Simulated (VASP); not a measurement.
# Si (Imma) in VASP: single point with PBE

Aim: the single point of Si with PBE.

Everything below comes from runs of VASP 6.6.1. Logs are shortened: lines on timing, memory, paths and dates and some standing lists are left out, and cuts for length are marked.

### Step 1. The cell of the first run

The structure is orthorhombic, space group Imma (No. 74). The conventional cell has a = 4.502 Å, b = 4.737 Å, c = 2.550 Å, α = 90.00°, β = 90.00°, γ = 90.00°. Si (site symmetry mm2) has 8 Si at 2.39 to 2.74 Å within 3.2 Å.

### Step 2. Single point, PBE

The input, INCAR:

```
PREC = Accurate
ENCUT = 520
EDIFF = 1E-6
ISMEAR = 1
SIGMA = 0.1
LREAL = False
LASPH = True
NELM = 80
ALGO = Normal
ISIF = 2
LWAVE = False
LCHARG = False
GGA = PE
NBANDS = 11
```

The input, KPOINTS:

```
Automatic mesh
0
Gamma
  15 15 15
```

The input, POSCAR:

```
Si
1.0
   -2.2510000000      2.3685000000      1.2750000000
    2.2510000000     -2.3685000000      1.2750000000
    2.2510000000      2.3685000000     -1.2750000000
Si
2
Direct
    0.8070000000      0.0570000000      0.7500000000
    0.1930000000      0.9430000000      0.2500000000
```

Potentials or basis: VASP PAW PBE potentials, release 64 (Si).

Command:

```bash
cat potpaw_PBE.64/Si/POTCAR > POTCAR
mpirun -np 1 vasp_std > vasp.out
```

OUTCAR:

```text
PREC = Accurate
   ENCUT = 520
   EDIFF = 1E-6
   ISMEAR = 1
   LREAL = False
   LASPH = True
   NELM = 80
   ISIF = 2
   GGA = PE

 ion  position               nearest neighbor table
   1  0.807  0.057  0.750-   2 2.39   2 2.39   2 2.46   2 2.46   2 2.74   2 2.74
   2  0.193  0.943  0.250-   1 2.39   1 2.39   1 2.46   1 2.46   1 2.74   1 2.74

  LATTYP: Found a body centered orthorhombic cell.
 ALAT       =     2.5500000000
 B/A-ratio  =     1.7654901961
 C/A-ratio  =     1.8576470588

  Lattice vectors:

 A1 = (   2.2510000000,  -2.3685000000,   1.2750000000)
 A2 = (  -2.2510000000,  -2.3685000000,  -1.2750000000)
 A3 = (   2.2510000000,   2.3685000000,  -1.2750000000)

Analysis of symmetry for initial positions (statically):
=====================================================================
 Subroutine PRICEL returns:
 Original cell was already a primitive cell.

 Routine SETGRP: Setting up the symmetry group for a
 body centered orthorhombic supercell.

 Subroutine GETGRP returns: Found  8 space group operations
 (whereof  4 operations were pure point group operations)
 out of a pool of  8 trial point group operations.

The static configuration has the point symmetry C_2h.
 The point group associated with its full space group is D_2h.

Analysis of symmetry for dynamics (positions and initial velocities):
=====================================================================
 Subroutine PRICEL returns:
 Original cell was already a primitive cell.

 Routine SETGRP: Setting up the symmetry group for a
 body centered orthorhombic supercell.

 Subroutine GETGRP returns: Found  8 space group operations
 (whereof  4 operations were pure point group operations)
 out of a pool of  8 trial point group operations.

The dynamic configuration has the point symmetry C_2h.
 The point group associated with its full space group is D_2h.

 Subroutine INISYM returns: Found  8 space group operations
 (whereof  4 operations are pure point group operations),
 and found     1 'primitive' translations

----------------------------------------------------------------------------------------

                                     Primitive cell

  volume of cell :      27.1906

  direct lattice vectors                    reciprocal lattice vectors
    -2.251000000  2.368500000  1.275000000     0.000000000  0.211104074  0.392156863
     2.251000000 -2.368500000  1.275000000     0.222123501  0.000000000  0.392156863
     2.251000000  2.368500000 -1.275000000     0.222123501  0.211104074  0.000000000

[... 93 lines left out ...]
   PSTRESS=    0.0 pullay stress
   NELECT =       8.0000    total number of electrons
   NUPDOWN=      -1.0000    fix difference up-down
   EMIN   =  10.00;   EMAX   =-10.00  energy-range for DOS
   EFERMI =   0.00;   METHOD = LEGACY
   ISMEAR =     1;   SIGMA  =   0.10  broadening in eV -4-tet -1-fermi 0-gaus
   EFERMI_NEDOS =   21; number of points for ismear=-14 and -15
   IALGO  =     38    algorithm
   IMIX   =      4    mixing-type and parameters
     AMIX     =   0.40;   BMIX     =  1.00
     AMIX_MAG =   1.60;   BMIX_MAG =  1.00
  volume/ion in A,a.u.               =      13.60        91.75
  Fermi-wavevector in a.u.,A,eV,Ry     =   1.088843  2.057614 16.130773  1.185578
  Thomas-Fermi vector in A             =   2.225033
   LORBIT       =      0    0 simple, 1 ext, 2 COOP (PROOUT), +10 PAW based schemes
   GGA     = PE    functional components
   LHFCALC =     F    Hartree Fock is set to
   AEXX    =    0.0000 exact exchange contribution
   IVDW    =     0    specifies the selected vdW correction
   LEPSILON=     F    determine dielectric tensor
   LRPA    =     F    only Hartree local field effects (RPA)
 non-spin polarized calculation
 Methfessel and Paxton  Order N= 1 SIGMA  =   0.10
  energy-cutoff  :      520.00
  volume of cell :       27.19
 maximum number of plane-waves:       761
 NGX is ok and might be reduce to    28
   NGX = 13   NGY = 13   NGZ = 13

 number of electron       8.0000000 magnetization

 Free energy of the ion-electron system (eV)
  ---------------------------------------------------
  ext. energy  EPLUGINS =         0.00000000
  ---------------------------------------------------
  free energy    TOTEN  =       -10.10739476 eV

  energy without entropy =      -10.10738536  energy(sigma->0) =      -10.10739163

 E-fermi :  10.6820     XC(G=0): -11.3761

 val. band max:       10.6801261635   @ k =   0.4667   0.2667   0.0000
 cond. band min:      10.6857482972   @ k =   0.0000   0.1333   0.0000
 fundamental gap:      0.0056221337
 Fermi energy:        10.6819516629

 k-point     1 :       0.0000    0.0000    0.0000
  band No.  band energies     occupation
      1      -4.1191      2.00000
      2       7.7156      2.00000
      3       8.2053      2.00000
      4       9.0365      2.00000
      5      11.7765     -0.00000
      6      18.4540      0.00000
      7      19.8391      0.00000
      8      20.7169      0.00000
      9      21.3190      0.00000
     10      21.4679      0.00000
     11      22.7397      0.00000
[... 309 lines left out ...]
 k-point    24 :       0.0000    0.1333    0.0000
  band No.  band energies     occupation
      1      -3.5967      2.00000
      2       6.9483      2.00000
      3       7.8874      2.00000
      4      10.6857      0.93579
      5      13.0093      0.00000
      6      16.2498      0.00000
      7      17.1995      0.00000
      8      19.2999      0.00000
      9      19.4569      0.00000
     10      19.7263      0.00000
     11      20.9533      0.00000

 [... further k-points ...]

------------------------ aborting loop because EDIFF is reached ----------------------------------------

  FORCE on cell =-STRESS in cart. coord.  units (eV):
  Direction    XX          YY          ZZ          XY          YZ          ZX
  --------------------------------------------------------------------------------------
  -------------------------------------------------------------------------------------
  Total        2.3092910      3.0282974      2.6318738      0.0000000      0.0000000      0.0000000
  in kB      136.0724423    178.4391107    155.0802836      0.0000000      0.0000000      0.0000000
  external PRESSURE =     156.5306122 kB  Pullay stress =       0.0000000 kB

 VOLUME and BASIS-vectors are now :
 -----------------------------------------------------------------------------
  energy-cutoff  :      520.00
  volume of cell :       27.19
      direct lattice vectors                 reciprocal lattice vectors
    -2.251000000  2.368500000  1.275000000     0.000000000  0.211104074  0.392156863
     2.251000000 -2.368500000  1.275000000     0.222123501  0.000000000  0.392156863
     2.251000000  2.368500000 -1.275000000     0.222123501  0.211104074  0.000000000

 POSITION                                       TOTAL-FORCE (eV/Angst)
 -----------------------------------------------------------------------------------
      0.00000      3.55275      0.14535         0.000000      0.000000      0.001547
      2.25100     -1.18425      1.12965        -0.000000     -0.000000     -0.001547
 -----------------------------------------------------------------------------------
    total drift:                               -0.000000     -0.000000      0.000000

  FREE ENERGIE OF THE ION-ELECTRON SYSTEM (eV)
  ---------------------------------------------------
  free  energy   TOTEN  =       -10.1073947645 eV

  energy  without entropy=      -10.1073853582  energy(sigma->0) =      -10.10739163
```

OSZICAR:

```text
N       E                     dE             d eps       ncg     rms          rms(c)
DAV:   1     0.440855403584E+01    0.44086E+01   -0.34165E+03 11280   0.613E+02
DAV:   2    -0.976440658191E+01   -0.14173E+02   -0.13598E+02 14874   0.826E+01
DAV:   3    -0.101278395040E+02   -0.36343E+00   -0.36060E+00 14755   0.107E+01
DAV:   4    -0.101291800358E+02   -0.13405E-02   -0.13404E-02 13553   0.796E-01
DAV:   5    -0.101291851630E+02   -0.51272E-05   -0.51261E-05 14237   0.448E-02    0.491E+00
DAV:   6    -0.101158270966E+02    0.13358E-01   -0.37263E-03 13412   0.329E-01    0.285E+00
DAV:   7    -0.101074286781E+02    0.83984E-02   -0.85080E-03 12848   0.530E-01    0.220E-01
DAV:   8    -0.101074088232E+02    0.19855E-04   -0.64757E-04 13385   0.149E-01    0.781E-02
DAV:   9    -0.101073951439E+02    0.13679E-04   -0.30053E-05 14052   0.320E-02    0.277E-02
DAV:  10    -0.101073947645E+02    0.37940E-06   -0.24491E-06 13006   0.101E-02
   1 F= -.10107395E+02 E0= -.10107392E+02  d E =-.940628E-05
```

stdout:

```text
POSCAR found type information on POSCAR Si
 POSCAR found :  1 types and       2 ions
 scaLAPACK will be used
 LDA part: xc-table for (Slater+PW92), standard interpolation
 POSCAR, INCAR and KPOINTS ok, starting setup
 FFT: planning ... GRIDC
 FFT: planning ... GRID_SOFT
 FFT: planning ... GRID
 WAVECAR not read
 entering main loop
```

Run time: 87 s. Hardware: 1 thread of Intel Xeon Platinum 8375C at 2.90GHz (Ice Lake), shared host; peak memory 0.24 GiB.

What came out:

* Free energy: -10.1074 eV
* Pressure: 15.7 GPa
* Band gap on the k mesh: zero (band 4 reaches 13.50 eV, above the bottom of band 5 at 5.73 eV)

Stress tensor (GPa, compression positive):
```
13.61  0.00  0.00
 0.00 17.84  0.00
 0.00  0.00 15.51
```
